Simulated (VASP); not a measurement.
# LuTl3 (P4/mmm) in VASP: single point with PBEsol

Aim: the single point of LuTl3 with PBEsol.

All numbers are computed with VASP 6.6.1; they aren't measurements. Logs are shortened: lines on timing, memory, paths and dates and some standing lists are left out, and cuts for length are marked.

## (1) The cell of the first run

The structure is tetragonal, space group P4/mmm (No. 123). Conventional cell: a = 4.653 Å, b = 4.653 Å, c = 4.746 Å, α = 90.00°, β = 90.00°, γ = 90.00°. Lu (site symmetry 4/mmm) has 12 Tl at 3.29 to 3.32 Å within 4.3 Å. Within 4.3 Å of Tl (site symmetry mmm) lie 8 Tl at 3.29 to 3.32 Å and 4 Lu at 3.32 Å. Within 4.3 Å of Tl (site symmetry 4/mmm) lie 4 Lu at 3.29 Å and 8 Tl at 3.32 Å.

## (2) Single point, PBEsol (zz strain of +2 %)

INCAR

```
SYSTEM = LuTl3
PREC = Accurate
ENCUT = 520
EDIFF = 1E-6
ISMEAR = -1
SIGMA = 0.08
LREAL = .FALSE.
LASPH = .TRUE.
NELM = 80
ALGO = Normal
ISIF = 2
LWAVE = .FALSE.
LCHARG = .TRUE.
GGA = PS
LELF = .TRUE.
LVHAR = .TRUE.
NBANDS = 40
```

KPOINTS

```
Automatic mesh
0
G
  7 7 7
  0 0 0
```

POSCAR

```
LuTl3
1.0
    4.6530000000      0.0000000000      0.0000000000
    0.0000000000      4.6530000000      0.0000000000
    0.0000000000      0.0000000000      4.7460600000
Lu Tl
1 3
Direct
    0.0000000000      0.0000000000      0.0000000000
    0.0000000000      0.5000000000      0.5000000000
    0.5000000000      0.0000000000      0.5000000000
    0.5000000000      0.5000000000      0.0000000000
```

Potentials or basis: VASP PAW PBE potentials, release 64 (Lu, Tl_d).

Command:

```
$ cat potpaw_PBE.64/Lu/POTCAR potpaw_PBE.64/Tl_d/POTCAR > POTCAR
$ mpirun -np 1 vasp_std > vasp.out
```

OUTCAR:

```text
SYSTEM = LuTl3
   PREC = Accurate
   ENCUT = 520
   EDIFF = 1E-6
   ISMEAR = -1
   LREAL = .FALSE.
   LASPH = .TRUE.
   NELM = 80
   ISIF = 2
   GGA = PS

 ion  position               nearest neighbor table
   1  0.000  0.000  0.000-   4 3.29   4 3.29   4 3.29   4 3.29   3 3.32   2 3.32   3 3.32   2 3.32
                             3 3.32   2 3.32   3 3.32   2 3.32
   2  0.000  0.500  0.500-   3 3.29   3 3.29   3 3.29   3 3.29   4 3.32   1 3.32   1 3.32   1 3.32
                             4 3.32   4 3.32   4 3.32   1 3.32
   3  0.500  0.000  0.500-   2 3.29   2 3.29   2 3.29   2 3.29   4 3.32   1 3.32   4 3.32   4 3.32
                             1 3.32   4 3.32   1 3.32   1 3.32
   4  0.500  0.500  0.000-   1 3.29   1 3.29   1 3.29   1 3.29   3 3.32   2 3.32   3 3.32   3 3.32
                             3 3.32   2 3.32   2 3.32   2 3.32

  LATTYP: Found a simple tetragonal cell.
 ALAT       =     4.6530000000
 C/A-ratio  =     1.0200000000

  Lattice vectors:

 A1 = (   4.6530000000,   0.0000000000,   0.0000000000)
 A2 = (   0.0000000000,   4.6530000000,   0.0000000000)
 A3 = (   0.0000000000,   0.0000000000,   4.7460600000)

Analysis of symmetry for initial positions (statically):
=====================================================================
 Subroutine PRICEL returns:
 Original cell was already a primitive cell.

 Routine SETGRP: Setting up the symmetry group for a
 simple tetragonal supercell.

 Subroutine GETGRP returns: Found 16 space group operations
 (whereof 16 operations were pure point group operations)
 out of a pool of 16 trial point group operations.

The static configuration has the point symmetry D_4h.

Analysis of symmetry for dynamics (positions and initial velocities):
=====================================================================
 Subroutine PRICEL returns:
 Original cell was already a primitive cell.

 Routine SETGRP: Setting up the symmetry group for a
 simple tetragonal supercell.

 Subroutine GETGRP returns: Found 16 space group operations
 (whereof 16 operations were pure point group operations)
 out of a pool of 16 trial point group operations.

The dynamic configuration has the point symmetry D_4h.

 Subroutine INISYM returns: Found 16 space group operations
 (whereof 16 operations are pure point group operations),
 and found     1 'primitive' translations

----------------------------------------------------------------------------------------

                                     Primitive cell

  volume of cell :     102.7541

  direct lattice vectors                    reciprocal lattice vectors
     4.653000000  0.000000000  0.000000000     0.214915109  0.000000000  0.000000000
     0.000000000  4.653000000  0.000000000     0.000000000  0.214915109  0.000000000
     0.000000000  0.000000000  4.746060000     0.000000000  0.000000000  0.210701087

  length of vectors
     4.653000000  4.653000000  4.746060000     0.214915109  0.214915109  0.210701087

  position of ions in fractional coordinates (direct lattice)
     0.000000000  0.000000000  0.000000000
     0.000000000  0.500000000  0.500000000
     0.500000000  0.000000000  0.500000000
     0.500000000  0.500000000  0.000000000

  ion indices of the primitive-cell ions
   primitive index   ion index
                 1           1
                 2           2
                 3           3
                 4           4

----------------------------------------------------------------------------------------

 KPOINTS: Automatic mesh

Automatic generation of k-mesh.
 Grid dimensions read from file:
 generate k-points for:    7    7    7

 Generating k-lattice:

  Cartesian coordinates                     Fractional coordinates (reciprocal lattice)
     0.030702158  0.000000000  0.000000000     0.142857143  0.000000000  0.000000000
     0.000000000  0.030702158  0.000000000     0.000000000  0.142857143  0.000000000
     0.000000000  0.000000000  0.030100155     0.000000000  0.000000000  0.142857143

  Length of vectors
     0.030702158  0.030702158  0.030100155

  Shift w.r.t. Gamma in fractional coordinates (k-lattice)
     0.000000000  0.000000000  0.000000000

 Subroutine IBZKPT returns following result:
 ===========================================

 Found     40 irreducible k-points:

 Following reciprocal coordinates:
            Coordinates               Weight
  0.000000  0.000000  0.000000      1.000000
  0.142857  0.000000  0.000000      4.000000
  0.285714  0.000000  0.000000      4.000000
  0.428571  0.000000  0.000000      4.000000
  0.142857  0.142857  0.000000      4.000000
  0.285714  0.142857  0.000000      8.000000
[... 16 lines left out ...]
  0.285714  0.000000  0.285714      8.000000
  0.428571  0.000000  0.285714      8.000000
 [... further k-points ...]
   k-points           NKPTS =     40   k-points in BZ     NKDIM =     40   number of bands    NBANDS=     40
   number of dos      NEDOS =    301   number of ions     NIONS =      4
   total plane-waves  NPLWV =  46656
   dimension x,y,z NGX =    36 NGY =   36 NGZ =   36
   dimension x,y,z NGXF=    72 NGYF=   72 NGZF=   72
   ions per type =               1   3
   NGX,Y,Z   is equivalent  to a cutoff of  12.86, 12.86, 12.61 a.u.
   NGXF,Y,Z  is equivalent  to a cutoff of  25.72, 25.72, 25.22 a.u.
 SYSTEM =  LuTl3
   PREC   = accura    normal or accurate (medium, high low for compatibility)
   ISTART =      0    job   : 0-new  1-cont  2-samecut
   ICHARG =      2    charge: 1-file 2-atom 10-const
   ISPIN  =      1    spin polarized calculation?
   LNONCOLLINEAR =      F non collinear calculations
   LSORBIT =      F    spin-orbit coupling
   LASPH  =      T    aspherical Exc in radial PAW
   ENCUT  =  520.0 eV  38.22 Ry    6.18 a.u.   8.65  8.65  8.82*2*pi/ulx,y,z
   NELM   =     80;   NELMIN=  2; NELMDL= -5     # of ELM steps
   EDIFF  = 0.1E-05   stopping-criterion for ELM
   LREAL  =      F    real-space projection
   EDIFFG = 0.1E-04   stopping-criterion for IOM
   NSW    =      0    number of steps for IOM
   IBRION =     -1    ionic relax: 0-MD 1-quasi-New 2-CG
   NFREE  =      0    steps in history (QN), initial steepest desc. (CG)
   ISIF   =      2    stress and relaxation
   ISYM   =      2    0-nonsym 1-usesym 2-fastsym
   POTIM  = 0.5000    time-step for ionic-motion
   TEBEG  =    0.0;   TEEND  =   0.0 temperature during run
   PSTRESS=    0.0 pullay stress
   NELECT =      64.0000    total number of electrons
   NUPDOWN=      -1.0000    fix difference up-down
   EMIN   =  10.00;   EMAX   =-10.00  energy-range for DOS
   EFERMI =   0.00;   METHOD = LEGACY
   ISMEAR =    -1;   SIGMA  =   0.08  broadening in eV -4-tet -1-fermi 0-gaus
   EFERMI_NEDOS =   21; number of points for ismear=-14 and -15
   IALGO  =     38    algorithm
   IMIX   =      4    mixing-type and parameters
     AMIX     =   0.40;   BMIX     =  1.00
     AMIX_MAG =   1.60;   BMIX_MAG =  1.00
  volume/ion in A,a.u.               =      25.69       173.35
  Fermi-wavevector in a.u.,A,eV,Ry     =   1.398090  2.642006 26.594694  1.954655
  Thomas-Fermi vector in A             =   2.521282
   LORBIT       =      0    0 simple, 1 ext, 2 COOP (PROOUT), +10 PAW based schemes
   GGA     = PS    functional components
   LHFCALC =     F    Hartree Fock is set to
   AEXX    =    0.0000 exact exchange contribution
   IVDW    =     0    specifies the selected vdW correction
   LEPSILON=     F    determine dielectric tensor
   LRPA    =     F    only Hartree local field effects (RPA)
 non-spin polarized calculation
  energy-cutoff  :      520.00
  volume of cell :      102.75
 maximum number of plane-waves:      2793
 NGX is ok and might be reduce to    36
   NGX = 17   NGY = 17   NGZ = 17

 number of electron      63.9999988 magnetization

 Free energy of the ion-electron system (eV)
  ---------------------------------------------------
  ext. energy  EPLUGINS =         0.00000000
  ---------------------------------------------------
  free energy    TOTEN  =       -13.63157642 eV

  energy without entropy =      -13.59262406  energy(sigma->0) =      -13.61210024

 E-fermi :   6.4804     XC(G=0): -11.0535

 val. band max:        6.4265134353   @ k =   0.4286   0.2857   0.0000
 cond. band min:       6.5087351426   @ k =   0.4286   0.0000   0.4286
 fundamental gap:      0.0822217073
 Fermi energy:         6.4803730823

 k-point     1 :       0.0000    0.0000    0.0000
  band No.  band energies     occupation
      1     -50.4942      2.00000
      2     -21.1442      2.00000
      3     -21.1325      2.00000
      4     -21.1325      2.00000
      5      -5.5773      2.00000
      6      -5.5476      2.00000
[... 32 lines left out ...]
     39      10.5524      0.00000
     40      10.6103      0.00000

 k-point     2 :       0.1429    0.0000    0.0000
  band No.  band energies     occupation
      1     -50.4942      2.00000
      2     -21.1443      2.00000
      3     -21.1351      2.00000
      4     -21.1326      2.00000
      5      -5.5368      2.00000
      6      -5.5034      2.00000
[... 32 lines left out ...]
     39      11.1203      0.00000
     40      11.2225      0.00000

 k-point     3 :       0.2857    0.0000    0.0000
  band No.  band energies     occupation
      1     -50.4941      2.00000
      2     -21.1444      2.00000
      3     -21.1409      2.00000
      4     -21.1328      2.00000
      5      -5.4724      2.00000
      6      -5.4306      2.00000
[... 32 lines left out ...]
     39      11.2331      0.00000
     40      11.3257      0.00000

 k-point     4 :       0.4286    0.0000    0.0000
  band No.  band energies     occupation
      1     -50.4941      2.00000
      2     -21.1456      2.00000
      3     -21.1445      2.00000
      4     -21.1330      2.00000
      5      -5.4441      2.00000
      6      -5.3165      2.00000
[... 32 lines left out ...]
     39      10.7181      0.00000
     40      10.7212      0.00000
[... 772 lines left out ...]
     39      10.9763      0.00000
     40      11.2696      0.00000

 k-point    23 :       0.2857    0.0000    0.2857
  band No.  band energies     occupation
      1     -50.4941      2.00000
      2     -21.1504      2.00000
      3     -21.1402      2.00000
      4     -21.1331      2.00000
      5      -5.3821      2.00000
      6      -5.3805      2.00000
[... 32 lines left out ...]
     39      11.2794      0.00000
     40      11.6993      0.00000

 k-point    24 :       0.4286    0.0000    0.2857
  band No.  band energies     occupation
      1     -50.4941      2.00000
      2     -21.1499      2.00000
      3     -21.1444      2.00000
      4     -21.1332      2.00000
      5      -5.3182      2.00000
      6      -5.2966      2.00000
[... 32 lines left out ...]
     39      11.0936      0.00000
     40      11.5927      0.00000

 [... further k-points ...]

------------------------ aborting loop because EDIFF is reached ----------------------------------------

  FORCE on cell =-STRESS in cart. coord.  units (eV):
  Direction    XX          YY          ZZ          XY          YZ          ZX
  --------------------------------------------------------------------------------------
  -------------------------------------------------------------------------------------
  Total       -0.8457856     -0.8457856     -0.9228798      0.0000000      0.0000000      0.0000000
  in kB      -13.1877751    -13.1877751    -14.3898547      0.0000000      0.0000000      0.0000000
  external PRESSURE =     -13.5884683 kB  Pullay stress =       0.0000000 kB

 VOLUME and BASIS-vectors are now :
 -----------------------------------------------------------------------------
  energy-cutoff  :      520.00
  volume of cell :      102.75
      direct lattice vectors                 reciprocal lattice vectors
     4.653000000  0.000000000  0.000000000     0.214915109  0.000000000  0.000000000
     0.000000000  4.653000000  0.000000000     0.000000000  0.214915109  0.000000000
     0.000000000  0.000000000  4.746060000     0.000000000  0.000000000  0.210701087

 POSITION                                       TOTAL-FORCE (eV/Angst)
 -----------------------------------------------------------------------------------
      0.00000      0.00000      0.00000         0.000000      0.000000      0.000000
      0.00000      2.32650      2.37303         0.000000      0.000000      0.000000
      2.32650      0.00000      2.37303         0.000000      0.000000      0.000000
      2.32650      2.32650      0.00000         0.000000      0.000000      0.000000
 -----------------------------------------------------------------------------------
    total drift:                                0.000000      0.000000      0.000000

  FREE ENERGIE OF THE ION-ELECTRON SYSTEM (eV)
  ---------------------------------------------------
  free  energy   TOTEN  =       -13.6315764197 eV

  energy  without entropy=      -13.5926240562  energy(sigma->0) =      -13.61210024
```

Run time: 2.2 min. Hardware: 1 thread of Intel Xeon 8259CL, shared host; peak memory 0.31 GiB.

Results:

```yaml
Free_energy: -13.6316 eV
Pressure: -1.4 GPa
Band_gap_on_the_k_mesh: zero (bands 32 and 33 overlap by 2.48 eV)
```

Levels at points of the mesh, in eV from the Fermi level:
| k point | band 30 | band 31 | band 32 | band 33 | band 34 | band 35 |
| --- | --- | --- | --- | --- | --- | --- |
| (0.00, 0.00, 0.00) | -1.67 | -1.47 | -1.47 | 2.29 | 2.42 | 2.42 |

Caveat: the cell differs from its parent crystal (zz strain of +2 %); the PAW data sets were made with another functional, which shifts forces and pressure a little; spin-orbit coupling is left out, which moves the levels of the heavy elements.
